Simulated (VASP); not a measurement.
# GaCuSe2: what each functional gives, and what it costs, part 3 of 5

Aim: compute the gap of GaCuSe2 from the cheapest level upwards and hold each value against experiment. The start is a cell from a database of measured crystal structures.

VASP 6.6.1, plane waves and PAW; the level of theory is named at each step.

Still holding for the runs below: Spin-orbit coupling is off here; it would split degenerate levels, and it lifts a valence top of Se p states by about 0.1 eV.

So far, least gap on mesh and path (eV): step 2 (bands, level LDA) 0.121; step 3 (bands, level PBEsol) 0.178; step 4 (bands, level PBE) 0.250.

## 5. Bands with r2SCAN

This step: r2SCAN; plane waves and PAW (Ga_d, Cu, Se) (VASP 6.6.1).

r2SCAN adds the kinetic-energy density, costs more than a GGA and is run with LASPH.

The input, INCAR:

```
SYSTEM = GaCuSe2
PREC = Accurate
ENCUT = 400
EDIFF = 1E-06
NELM = 100
ISMEAR = 0
SIGMA = 0.02
LREAL = .FALSE.
ALGO = Normal
METAGGA = R2SCAN
LASPH = .TRUE.
NBANDS = 56
LORBIT = 11
LWAVE = .FALSE.
LCHARG = .FALSE.
KPAR = 8
```

The input, POSCAR:

```
GaCuSe2
1.0
   -2.8095500000      2.8095500000      5.5130000000
    2.8095500000     -2.8095500000      5.5130000000
    2.8095500000      2.8095500000     -5.5130000000
Ga Cu Se
2 2 4
Direct
    0.5000000000      0.5000000000      0.0000000000
    0.2500000000      0.7500000000      0.5000000000
    0.0000000000      0.0000000000      0.0000000000
    0.7500000000      0.2500000000      0.5000000000
    0.3750000000      0.3756200000      0.5006200000
    0.6243800000      0.1250000000      0.9993800000
    0.8750000000      0.8743800000      0.4993800000
    0.1256200000      0.6250000000      0.0006200000
```

The input, KPOINTS:

```
Automatic mesh
0
Gamma
4 4 4
0 0 0
```

The input, KPOINTS_OPT:

```
Line mode
12
Line-mode
Reciprocal
  0.00000000   0.00000000   0.00000000 GAMMA
  0.00000000   0.00000000   0.50000000 X

  0.00000000   0.00000000   0.50000000 X
 -0.12985765   0.12985765   0.50000000 Y

 -0.12985765   0.12985765   0.50000000 Y
 -0.31492883   0.31492883   0.31492883 S

 -0.31492883   0.31492883   0.31492883 S
  0.00000000   0.00000000   0.00000000 GAMMA

  0.00000000   0.00000000   0.00000000 GAMMA
  0.50000000   0.50000000  -0.50000000 Z

  0.50000000   0.50000000  -0.50000000 Z
  0.31492883   0.68507117  -0.31492883 S1

  0.31492883   0.68507117  -0.31492883 S1
  0.00000000   0.50000000   0.00000000 N

  0.00000000   0.50000000   0.00000000 N
  0.25000000   0.25000000   0.25000000 P

  0.25000000   0.25000000   0.25000000 P
  0.50000000   0.50000000  -0.12985765 Y1

  0.50000000   0.50000000  -0.12985765 Y1
  0.50000000   0.50000000  -0.50000000 Z

  0.00000000   0.00000000   0.50000000 X
  0.25000000   0.25000000   0.25000000 P
```

Potentials, in the order of the species: Ga_d, Cu and Se (PBE family, release 64).

On the command line:

```
$ mpirun -np 8 vasp_std
```

The program printed:

```text
[banner, memory and clock lines left out]
running    8 mpi-ranks, on    1 nodes
[...]
[... a notice as in an earlier step ...]

 [... a notice as in an earlier step ...]

 LDA part: xc-table for (None), standard interpolation
 POSCAR, INCAR and KPOINTS ok, starting setup
[...]
entering main loop
       N       E                     dE             d eps       ncg     rms          rms(c)
DAV:   1     0.591208229727E+03    0.59121E+03   -0.26042E+04  1640   0.148E+03
DAV:   2     0.433918644828E+01   -0.58687E+03   -0.54348E+03  1504   0.465E+02
DAV:   3    -0.110890520505E+03   -0.11523E+03   -0.11036E+03  1736   0.163E+02
DAV:   4    -0.117998674928E+03   -0.71082E+01   -0.70549E+01  1944   0.438E+01
[...]
DAV:  16    -0.106372476833E+03   -0.15248E-05   -0.14500E-05  1880   0.232E-02    0.251E-03
DAV:  17    -0.106372475665E+03    0.11677E-05   -0.14743E-07   992   0.422E-03    0.154E-03
DAV:  18    -0.106372475773E+03   -0.10819E-06   -0.10280E-07   992   0.466E-03
   1 F= -.10637248E+03 E0= -.10637248E+03  d E =-.895032E-20
 Start KPOINTS_OPT (optional k-point list driver)
k-point batch [1-13\132]
       N       E                     dE             ncg
DAV:   1     0.545532307947E+04   -0.62293E+04     1600
DAV:   2    -0.219559520537E+04   -0.76509E+04     1496
DAV:   3    -0.369640224451E+04   -0.15008E+04     1720
DAV:   4    -0.378716560148E+04   -0.90763E+02     1880
[...]
DAV:   8    -0.379004536991E+04   -0.71429E-04     2160
DAV:   9    -0.379004537097E+04   -0.10568E-05     1304
DAV:  10    -0.379004537110E+04   -0.12884E-06     1080
[...]
k-point batch [131-132\132]
       N       E                     dE             ncg
DAV:   1     0.183192996583E+05   -0.24464E+04      248
DAV:   2     0.171644509511E+05   -0.11548E+04      224
DAV:   3     0.169268232854E+05   -0.23763E+03      264
DAV:   4     0.169124342092E+05   -0.14389E+02      272
DAV:   5     0.169119733649E+05   -0.46084E+00      280
DAV:   6     0.169119534213E+05   -0.19944E-01      328
DAV:   7     0.169119529585E+05   -0.46278E-03      304
DAV:   8     0.169119529469E+05   -0.11641E-04      312
DAV:   9     0.169119529468E+05   -0.12627E-06      192
```

Wall time 3.9 min (8 MPI ranks of Intel Xeon 6975P-C (Granite Rapids), shared host); peak memory 3.6 GiB.

Parts of OUTCAR (step 5):

```text
  Total        0.0688699      0.0688699      0.2866170      0.0000000     -0.0000000      0.0000000
  in kB        0.6338971      0.6338971      2.6380982      0.0000000     -0.0000000      0.0000000
  external PRESSURE =       1.3019642 kB  Pullay stress =       0.0000000 kB

 POSITION                                       TOTAL-FORCE (eV/Angst)
 -----------------------------------------------------------------------------------
      0.00000      0.00000      5.51300        -0.000000      0.000000     -0.000000
      2.80955     -0.00000      2.75650        -0.000000      0.000000      0.000000
      0.00000      0.00000      0.00000        -0.000000      0.000000      0.000000
     -0.00000      2.80955      2.75650         0.000000      0.000000     -0.000000
      1.40826      1.40478      1.37825        -0.221644      0.000000     -0.000000
      1.40477      4.21084     -1.37825         0.000000      0.221644      0.000000
      1.40129      1.40477      6.89125         0.221644      0.000000      0.000000
      1.40478     -1.40129      4.13475         0.000000     -0.221644     -0.000000
 -----------------------------------------------------------------------------------
    total drift:                               -0.000516     -0.000516     -0.000711

  FREE ENERGIE OF THE ION-ELECTRON SYSTEM (eV)
  ---------------------------------------------------
  free  energy   TOTEN  =      -106.3724757733 eV

  energy  without entropy=     -106.3724757733  energy(sigma->0) =     -106.37247577

[... 2 parts as in an earlier step ...]

[... 1 further part left out ...]
[key lines of the parts left out:]
E-fermi :   3.9700
```

Electronic bands along the path, in eV, zero at the valence-band top; v1 is the highest filled band, c1 the lowest empty one:

| point | v4 | v3 | v2 | v1 | c1 | c2 | c3 | c4 |
| --- | --- | --- | --- | --- | --- | --- | --- | --- |
| Γ | -1.48 | -0.13 | -0.13 | 0.00 | 0.63 | 2.16 | 2.52 | 4.30 |
| 0.45 of the way | -1.30 | -1.19 | -0.55 | -0.26 | 1.92 | 2.49 | 3.55 | 4.00 |
| X | -0.80 | -0.80 | -0.49 | -0.49 | 1.49 | 1.49 | 3.71 | 3.71 |
| 0.45 of the way | -0.81 | -0.81 | -0.54 | -0.54 | 1.55 | 1.55 | 3.85 | 3.85 |
| Y | -0.84 | -0.84 | -0.68 | -0.68 | 1.77 | 1.77 | 4.22 | 4.22 |
| 0.45 of the way | -1.15 | -1.02 | -0.74 | -0.64 | 2.17 | 2.28 | 3.28 | 3.96 |
| S | -1.38 | -1.17 | -0.73 | -0.55 | 2.22 | 2.71 | 2.81 | 3.76 |
| 0.45 of the way | -1.40 | -1.02 | -0.76 | -0.44 | 2.25 | 3.04 | 3.38 | 3.73 |
| Γ | -1.48 | -0.13 | -0.13 | 0.00 | 0.63 | 2.16 | 2.52 | 4.30 |
| 0.55 of the way | -1.42 | -0.85 | -0.57 | -0.57 | 1.99 | 2.26 | 2.73 | 2.97 |
| Z | -1.19 | -1.19 | -0.90 | -0.90 | 2.10 | 2.10 | 2.22 | 2.22 |
| 0.45 of the way | -1.23 | -1.04 | -0.94 | -0.79 | 2.07 | 2.32 | 2.43 | 2.65 |
| S1 | -1.38 | -1.17 | -0.73 | -0.55 | 2.22 | 2.71 | 2.81 | 3.76 |
| 0.45 of the way | -1.35 | -1.16 | -0.90 | -0.46 | 2.33 | 2.78 | 3.08 | 4.06 |
| N | -1.32 | -1.19 | -1.07 | -0.54 | 2.47 | 2.86 | 3.54 | 4.51 |
| 0.45 of the way | -1.13 | -1.08 | -0.78 | -0.69 | 2.05 | 2.51 | 3.55 | 4.28 |
| P | -0.84 | -0.84 | -0.65 | -0.65 | 1.90 | 1.90 | 3.46 | 3.46 |
| 0.55 of the way | -0.87 | -0.82 | -0.62 | -0.59 | 1.56 | 1.87 | 3.79 | 3.79 |
| Y1 | -0.84 | -0.84 | -0.68 | -0.68 | 1.77 | 1.77 | 4.22 | 4.22 |
| 0.55 of the way | -0.99 | -0.99 | -0.91 | -0.91 | 2.25 | 2.25 | 2.77 | 2.77 |
| Z | -1.19 | -1.19 | -0.90 | -0.90 | 2.10 | 2.10 | 2.22 | 2.22 |
| jump to X | -0.80 | -0.80 | -0.49 | -0.49 | 1.49 | 1.49 | 3.71 | 3.71 |
| 0.45 of the way | -0.81 | -0.81 | -0.57 | -0.57 | 1.66 | 1.66 | 3.62 | 3.62 |
| P | -0.84 | -0.84 | -0.65 | -0.65 | 1.90 | 1.90 | 3.46 | 3.46 |

Of the projections kept (Ga, Cu, Se), the largest for each band there; the rest of the weight can lie on other orbitals:

| point | v4 | v3 | v2 | v1 | c1 | c2 | c3 | c4 |
| --- | --- | --- | --- | --- | --- | --- | --- | --- |
| Γ | Cu 0.94 | Cu 0.58 | Cu 0.58 | Cu 0.59 | Se 0.49 | Ga 0.37 | Se 0.39 | Ga 0.59 |
| X | Cu 0.74 | Cu 0.74 | Cu 0.69 | Cu 0.69 | Ga 0.43 | Ga 0.43 | Cu 0.34 | Cu 0.34 |
| Y | Cu 0.75 | Cu 0.75 | Cu 0.73 | Cu 0.73 | Se 0.45 | Se 0.45 | Se 0.38 | Se 0.38 |
| S | Cu 0.88 | Cu 0.86 | Cu 0.72 | Cu 0.71 | Ga 0.46 | Se 0.50 | Ga 0.43 | Se 0.43 |
| Γ | Cu 0.94 | Cu 0.58 | Cu 0.58 | Cu 0.59 | Se 0.49 | Ga 0.37 | Se 0.39 | Ga 0.59 |
| Z | Cu 0.88 | Cu 0.88 | Cu 0.78 | Cu 0.78 | Ga 0.42 | Ga 0.42 | Ga 0.39 | Ga 0.39 |

The gap is 0.63 eV, direct at Γ. Against LDA that is +0.51 eV; this run took 3.3 times the core time. The gap lies -1.07 eV from the measured 1.70 eV.

## 6. Bands with TB-mBJ

This step: TB-mBJ; plane waves and PAW (Ga_d, Cu, Se) (VASP 6.6.1).

TB-mBJ is a local potential fitted to gaps: it costs far less than a hybrid but gives no energy.

INCAR: that of step 5 with these lines changed.

```diff
@@ -4,3 +4,3 @@
 EDIFF = 1E-06
-NELM = 100
+NELM = 150
 ISMEAR = 0
@@ -9,3 +9,3 @@
 ALGO = Normal
-METAGGA = R2SCAN
+METAGGA = MBJ
 LASPH = .TRUE.
```

POSCAR is that of step 5.

KPOINTS is that of step 5.

KPOINTS_OPT is that of step 5.

On the command line:

```
$ mpirun -np 8 vasp_std
```

The program printed:

```text
[... set-up lines as in an earlier step ...]
 entering main loop
       N       E                     dE             d eps       ncg     rms          rms(c)
DAV:   1     0.155738934019E+04    0.15574E+04   -0.24924E+04  1608   0.141E+03
DAV:   2     0.990569168863E+03   -0.56682E+03   -0.52488E+03  1512   0.438E+02
DAV:   3     0.881934355838E+03   -0.10863E+03   -0.10344E+03  1712   0.154E+02
DAV:   4     0.875294639560E+03   -0.66397E+01   -0.65710E+01  2000   0.421E+01
[...]
DAV:  59     0.889329881653E+03    0.16869E-04   -0.52605E-11   736   0.452E-05    0.198E-05
DAV:  60     0.889329882843E+03    0.11897E-05   -0.28469E-11   752   0.457E-05    0.148E-05
DAV:  61     0.889329881860E+03   -0.98350E-06   -0.15031E-11   736   0.211E-05
   1 F= 0.88932988E+03 E0= 0.88932988E+03  d E =-.288353E-12
 Start KPOINTS_OPT (optional k-point list driver)
k-point batch [1-13\132]
       N       E                     dE             ncg
DAV:   1     0.605031168497E+04   -0.56343E+04     1632
DAV:   2    -0.143409663469E+04   -0.74844E+04     1496
DAV:   3    -0.284155758902E+04   -0.14075E+04     1688
DAV:   4    -0.292305330094E+04   -0.81496E+02     1856
[...]
DAV:   8    -0.292580321262E+04   -0.98942E-04     2232
DAV:   9    -0.292580321418E+04   -0.15677E-05     1344
DAV:  10    -0.292580321434E+04   -0.15208E-06     1072
[...]
k-point batch [131-132\132]
       N       E                     dE             ncg
DAV:   1     0.184097636033E+05   -0.23560E+04      248
DAV:   2     0.172781053542E+05   -0.11317E+04      232
DAV:   3     0.170578503490E+05   -0.22026E+03      256
DAV:   4     0.170450983475E+05   -0.12752E+02      288
DAV:   5     0.170447103481E+05   -0.38800E+00      288
DAV:   6     0.170446916741E+05   -0.18674E-01      336
DAV:   7     0.170446914062E+05   -0.26799E-03      304
DAV:   8     0.170446913908E+05   -0.15315E-04      336
DAV:   9     0.170446913907E+05   -0.13344E-06      184
```

Run time: 2.4 min. Hardware: 8 MPI ranks; peak memory 3.7 GiB.

From OUTCAR (step 6):

```text
  Total     -329.0042858   -329.0042858   -328.5774367      0.0000000     -0.0000000      0.0000000
  in kB    -3028.2423105  -3028.2423105  -3024.3134795      0.0000000     -0.0000000      0.0000000
  external PRESSURE =   -3026.9327002 kB  Pullay stress =       0.0000000 kB

 POSITION                                       TOTAL-FORCE (eV/Angst)
 -----------------------------------------------------------------------------------
      0.00000      0.00000      5.51300         0.000000     -0.000000     -0.000000
      2.80955     -0.00000      2.75650         0.000000      0.000000     -0.000000
      0.00000      0.00000      0.00000         0.000000      0.000000     -0.000000
     -0.00000      2.80955      2.75650         0.000000      0.000000      0.000000
      1.40826      1.40478      1.37825         0.704180      0.000000     -0.000000
      1.40477      4.21084     -1.37825         0.000000     -0.704180     -0.000000
      1.40129      1.40477      6.89125        -0.704180     -0.000000     -0.000000
      1.40478     -1.40129      4.13475         0.000000      0.704180     -0.000000
 -----------------------------------------------------------------------------------
    total drift:                               -0.007436     -0.007436      0.005068

  FREE ENERGIE OF THE ION-ELECTRON SYSTEM (eV)
  ---------------------------------------------------
  free  energy   TOTEN  =       889.3298818596 eV

  energy  without entropy=      889.3298818596  energy(sigma->0) =      889.32988186

[... 2 parts as in an earlier step ...]

[... 1 further part left out ...]
[key lines of the parts left out:]
E-fermi :   4.6807
```

This functional is a potential without an energy, so its energies, forces and stress mean nothing and are not read.

The electronic bands at the labelled points (eV, zero at the valence-band top; v1 is the highest filled band, c1 the lowest empty one):

| point | v4 | v3 | v2 | v1 | c1 | c2 | c3 | c4 |
| --- | --- | --- | --- | --- | --- | --- | --- | --- |
| Γ | -1.13 | -0.11 | -0.11 | 0.00 | 1.13 | 2.48 | 2.71 | 4.34 |
| 0.45 of the way | -1.01 | -0.90 | -0.40 | -0.21 | 2.14 | 2.70 | 3.70 | 4.18 |
| X | -0.62 | -0.62 | -0.37 | -0.37 | 1.78 | 1.78 | 3.97 | 3.97 |
| 0.45 of the way | -0.63 | -0.63 | -0.41 | -0.41 | 1.83 | 1.83 | 4.09 | 4.09 |
| Y | -0.66 | -0.66 | -0.51 | -0.51 | 2.01 | 2.01 | 4.36 | 4.36 |
| 0.45 of the way | -0.90 | -0.78 | -0.57 | -0.49 | 2.33 | 2.46 | 3.48 | 4.09 |
| S | -1.09 | -0.90 | -0.57 | -0.41 | 2.38 | 2.84 | 3.05 | 3.91 |
| 0.45 of the way | -1.09 | -0.76 | -0.61 | -0.32 | 2.40 | 3.14 | 3.58 | 3.91 |
| Γ | -1.13 | -0.11 | -0.11 | 0.00 | 1.13 | 2.48 | 2.71 | 4.34 |
| 0.55 of the way | -1.10 | -0.59 | -0.45 | -0.45 | 2.17 | 2.47 | 2.98 | 3.18 |
| Z | -0.89 | -0.89 | -0.71 | -0.71 | 2.26 | 2.26 | 2.50 | 2.50 |
| 0.45 of the way | -0.94 | -0.81 | -0.72 | -0.61 | 2.26 | 2.46 | 2.68 | 2.89 |
| S1 | -1.09 | -0.90 | -0.57 | -0.41 | 2.38 | 2.84 | 3.05 | 3.91 |
| 0.45 of the way | -1.07 | -0.90 | -0.70 | -0.34 | 2.47 | 2.91 | 3.29 | 4.21 |
| N | -1.01 | -0.92 | -0.83 | -0.39 | 2.59 | 2.97 | 3.69 | 4.64 |
| 0.45 of the way | -0.88 | -0.85 | -0.59 | -0.50 | 2.22 | 2.66 | 3.76 | 4.44 |
| P | -0.66 | -0.66 | -0.48 | -0.48 | 2.09 | 2.10 | 3.76 | 3.77 |
| 0.55 of the way | -0.68 | -0.64 | -0.47 | -0.44 | 1.83 | 2.10 | 4.03 | 4.04 |
| Y1 | -0.66 | -0.66 | -0.52 | -0.51 | 2.01 | 2.02 | 4.35 | 4.36 |
| 0.55 of the way | -0.77 | -0.77 | -0.70 | -0.69 | 2.40 | 2.40 | 3.01 | 3.01 |
| Z | -0.89 | -0.89 | -0.71 | -0.71 | 2.26 | 2.26 | 2.50 | 2.50 |
| jump to X | -0.62 | -0.62 | -0.37 | -0.37 | 1.78 | 1.78 | 3.97 | 3.97 |
| 0.45 of the way | -0.64 | -0.63 | -0.43 | -0.43 | 1.91 | 1.91 | 3.90 | 3.90 |
| P | -0.66 | -0.66 | -0.48 | -0.48 | 2.09 | 2.10 | 3.76 | 3.77 |

Of the projections kept (Ga, Cu, Se), the largest for each band there; the rest of the weight can lie on other orbitals:

| point | v4 | v3 | v2 | v1 | c1 | c2 | c3 | c4 |
| --- | --- | --- | --- | --- | --- | --- | --- | --- |
| Γ | Cu 0.95 | Cu 0.65 | Cu 0.66 | Cu 0.66 | Se 0.51 | Ga 0.34 | Se 0.40 | Ga 0.54 |
| X | Cu 0.80 | Cu 0.80 | Cu 0.75 | Cu 0.75 | Ga 0.43 | Ga 0.43 | Se 0.36 | Se 0.36 |
| Y | Cu 0.80 | Cu 0.80 | Cu 0.78 | Cu 0.78 | Se 0.46 | Se 0.46 | Se 0.42 | Se 0.42 |
| S | Cu 0.90 | Cu 0.89 | Cu 0.78 | Cu 0.76 | Ga 0.45 | Se 0.51 | Se 0.45 | Se 0.46 |
| Γ | Cu 0.95 | Cu 0.65 | Cu 0.66 | Cu 0.66 | Se 0.51 | Ga 0.34 | Se 0.40 | Ga 0.54 |
| Z | Cu 0.89 | Cu 0.89 | Cu 0.82 | Cu 0.82 | Ga 0.42 | Ga 0.42 | Ga 0.36 | Ga 0.36 |

The gap is 1.13 eV, direct at Γ. Against LDA that is +1.01 eV; this run took 2.0 times the core time. The gap lies -0.57 eV from the measured 1.70 eV.

(Part 3 of 5 ends here.)

[Lines on the potential files, build, host, timing and source positions are cut from VASP's logs without a mark.]

[Logs are printed without paths, hosts, clocks, repeated set-up lines and the standing remarks that a program may print on its own settings, such as how far it seeks lower states.]

[Hosts, paths, dates, database ids (printed as entryN), source tags and the programs' standing remarks are cut or masked in the printed files.]

[A measured line is paired with the nearest computed mode of its activity, which favours agreement.]

[In band tables of VASP the shares of atoms and orbitals are scaled to a sum of 1 inside the atoms' spheres.]
